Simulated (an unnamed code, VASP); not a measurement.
# ZrN in two plane-wave programs, part 2 of 2

Wanted: the spread between two codes on one cell, functional and k mesh. The cell is taken from a series of runs on this material, whose earlier steps may have relaxed, scaled, displaced or heated it; both programs get it as it stands.

VASP 6.6.1 and the unnamed code.

So far: Starting point; VASP: relaxation of cell and atoms, LDA; the unnamed code: relaxation of cell and atoms, LDA; Comparison.

## (5) VASP: zone-centre phonons, LDA

Level of this step: LDA; plane waves and PAW (Zr_sv, N) (VASP).

Second derivatives magnify differences that forces hide, and they need a tight electronic threshold.

INCAR

```
SYSTEM = ZrN
PREC = Accurate
ENCUT = 600
EDIFF = 1E-08
NELM = 120
ISMEAR = 1
SIGMA = 0.2
LREAL = .FALSE.
ALGO = Normal
GGA = CA
NBANDS = 14
LASPH = .TRUE.
LORBIT = 11
LWAVE = .FALSE.
LCHARG = .FALSE.
ISIF = 2
IBRION = 8
GGA_COMPAT = .FALSE.
KPAR = 2
```

POSCAR

```
ZrN
1.0
    0.0000000000      2.2622281240      2.2622281240
    2.2622281240      0.0000000000      2.2622281240
    2.2622281240      2.2622281240      0.0000000000
Zr N
1 1
Direct
    0.5000000000      0.5000000000      0.5000000000
    0.0000000000      0.0000000000      0.0000000000
```

KPOINTS

```
Automatic mesh
0
Gamma
20 20 20
0 0 0
```

PAW data sets: Zr_sv and N (LDA family, release 64).

Command:

```console
mpirun -np 2 vasp_std
```

Numbers of over 12 decimals in the logs are rounded to 6 here.

What it wrote:

```text
[... set-up lines as in an earlier step ...]
 entering main loop
       N       E                     dE             d eps       ncg     rms          rms(c)
DAV:   1     0.122327950712E+03    0.12233E+03   -0.98300E+03  7168   0.134E+03
DAV:   2    -0.187411532307E+02   -0.14107E+03   -0.13288E+03  9032   0.345E+02
DAV:   3    -0.257230275631E+02   -0.69819E+01   -0.69315E+01 11572   0.688E+01
DAV:   4    -0.258464911325E+02   -0.12346E+00   -0.12340E+00  8506   0.631E+00
[...]
DAV:  13    -0.224188818295E+02    0.81907E-07   -0.50043E-07  8466   0.700E-03    0.297E-03
DAV:  14    -0.224188818114E+02    0.18070E-07   -0.43394E-08  7984   0.187E-03    0.464E-04
DAV:  15    -0.224188818092E+02    0.21969E-08   -0.14827E-09  4256   0.423E-04
   1 F= -.22418882E+02 E0= -.22418777E+02  d E =-.315542E-03
 Linear response reoptimize wavefunctions to high precision
DAV:   1    -0.224188818092E+02    0.51841E-10   -0.57223E-10  5120   0.243E-04
 Linear response DOF=           2
 Linear response progress:
  Degree of freedom:   1/  2
[...]
RMM:  28    -0.624192663201E+00    0.82270E-07   -0.10269E-07 25047   0.646E-05    0.207E-05
RMM:  29    -0.624192737661E+00   -0.74460E-07   -0.69478E-07 24384   0.572E-05    0.218E-05
RMM:  30    -0.624192678611E+00    0.59049E-07   -0.39580E-08 24378   0.510E-05    0.228E-05
 first order change of Fermi-energy  -0.29786E-03
 force on displaced ion       1 direction 1 : -11.936   0.000   0.000
 Linear response progress:
  Degree of freedom:   2/  2
       N       E                     dE             d eps       ncg     rms          rms(c)
RMM:   1    -0.238141612216E+00   -0.23814E+00    0.30834E-02 40552   0.269E+00
RMM:   2    -0.226930767872E+00    0.11211E-01   -0.59421E-03 33504   0.520E-01    0.132E-01
RMM:   3    -0.228099579126E+00   -0.11688E-02   -0.22929E-03 34453   0.218E-01    0.671E-02
RMM:   4    -0.229485614053E+00   -0.13860E-02   -0.63654E-04 32998   0.142E-01    0.184E-02
[...]
RMM:  15    -0.229602908530E+00   -0.49735E-08   -0.11009E-07 41992   0.437E-05    0.293E-06
RMM:  16    -0.229602895182E+00    0.13349E-07   -0.10706E-07 42067   0.303E-05    0.123E-06
RMM:  17    -0.229602899719E+00   -0.45369E-08   -0.40212E-08 40361   0.228E-05    0.449E-07
 first order change of Fermi-energy  -0.44252E-03
 force on displaced ion       2 direction 1 : -11.934   0.000   0.000
 Linear response finished
```

OUTCAR, selected parts (step 5):

```text
  Total        0.1065976      0.1065976      0.1065976      0.0000000      0.0000000      0.0000000
  in kB        7.3759614      7.3759614      7.3759614      0.0000000      0.0000000      0.0000000
  external PRESSURE =       7.3759614 kB  Pullay stress =       0.0000000 kB

 POSITION                                       TOTAL-FORCE (eV/Angst)
 -----------------------------------------------------------------------------------
      2.26223      2.26223      2.26223         0.000000      0.000000      0.000000
      0.00000      0.00000      0.00000        -0.000000     -0.000000     -0.000000
 -----------------------------------------------------------------------------------
    total drift:                                0.000000      0.000000      0.000000

[... 1 part as in an earlier step ...]

[... 1 further part left out ...]
```

## (6) the unnamed code: zone-centre phonons, LDA

The same cell, functional (in two slightly different forms), mesh and smearing now go to the unnamed code, which takes its cutoff from its data sets.

The cell is taken from a series of runs on this material, whose earlier steps may have relaxed, scaled, displaced or heated it; both programs get it as it stands.

input.yaml

```yaml
crystal:
  lattice:
    - [0.0, 2.262228124, 2.262228124]
    - [2.262228124, 0.0, 2.262228124]
    - [2.262228124, 2.262228124, 0.0]
  atoms:
    - { symbol: Zr, position: [0.5, 0.5, 0.5] }
    - { symbol: "N", position: [0.0, 0.0, 0.0] }
kpoints:
  mp_grid: { grid: [20, 20, 20] }
hamiltonian:
  xc: lda
scf:
  occupations: { method: methfessel_paxton, width: 0.2 }
output:
  eigenvalues: true
phonons:
  method: dfpt
```

Command:

```console
dft run input.yaml --threads 4 --pin off --max-ram 7168MiB --backend cpu --events-out ev --progress --plain --runs-dir out
```

What it wrote:

```text
[...]
Crystal: 2 atoms, lattice volume = 23.155 Å³
Basis set: ecut = 420 eV, 459 PW (Γ), exchange–correlation on 48×48×48 points (8 copies of the dense FFT grid, shifted against one another)
Bands: 13, of which v1, the nominal top of the filled ones, is band 9 counted from 1 (8 counted from 0)
Symmetry: 48 space group operations
k-points: 641 of 8000 (irreducible under 8 space group operations, time reversal used)
[...]
k mesh reduced under 8 symmetry operations, with k and −k counted as one. Each operation leaves every solved perturbation unchanged. A smaller set is not used because it would not reduce the number of displacements times k-points to solve
  ASR residual: 4.052e-5 → 0.000e0 eV/Å²; symmetrization residual: 4.481e-7 eV/Å²
  ASR residual per site (eV/Å²): 4.05e-5 1.13e-5
  Γ frequencies (cm⁻¹): 0.00 0.00 0.00 513.74 513.74 513.74
  non-analytic LO–TO correction: not included (Born effective charges unavailable; polar crystals: no LO–TO splitting at Γ)
[key lines of the parts left out:]
SCF converged after 8 iterations
Free energy (F): -4455.341841 eV
Fermi energy:    18.132324 eV
```

It took 20 s on 4 threads of Intel Xeon at 2.70GHz, shared host; peak memory 0.91 GiB.

## (7) Comparison

Both answers:

```
                  quantity  unnamed  VASP  difference
optical mode 1 to 3 (cm⁻¹)   513.7  517.1     -0.65 %
```

Modes are paired by rising frequency, not by their patterns, so a pair may set unlike modes beside each other; they are those without the splitting of longitudinal modes.

## (8) Summary of results

| Item | Value |
| --- | --- |
| difference in volume (relaxation of cell and atoms, LDA) | -0.26 % |
| r.m.s. difference of the optical zone-centre modes, each program's sorted by frequency (zone-centre phonons, LDA) | 3.3 cm⁻¹ |
| difference in optical mode 1 to 3 (zone-centre phonons, LDA) | -0.6 % |

In words: The difference in volume is -0.26 % (relaxation of cell and atoms, LDA), within the 1.2 % picked in this series as the mark of a large difference, as far as the stopping tolerances let one tell. Among the rows given in per cent, the largest difference of the zone-centre phonons, LDA pair is in optical mode 1 to 3, -0.6 %. 1 further pair of this series is not shown here. Such differences can come from data sets, numerical settings and the points named under the comparisons, not from the functional's error against experiment.

[Lines on the potential files, build, host, timing and source positions are cut from VASP's logs without a mark.]

[Logs are printed without paths, hosts, clocks, repeated set-up lines and the standing remarks that a program may print on its own settings, such as how far it seeks lower states.]

[Hosts, paths, dates, database ids (printed as entryN), source tags and the programs' standing remarks are cut or masked in the printed files.]

[VASP runs that did not converge can be left out without a line of their own.]
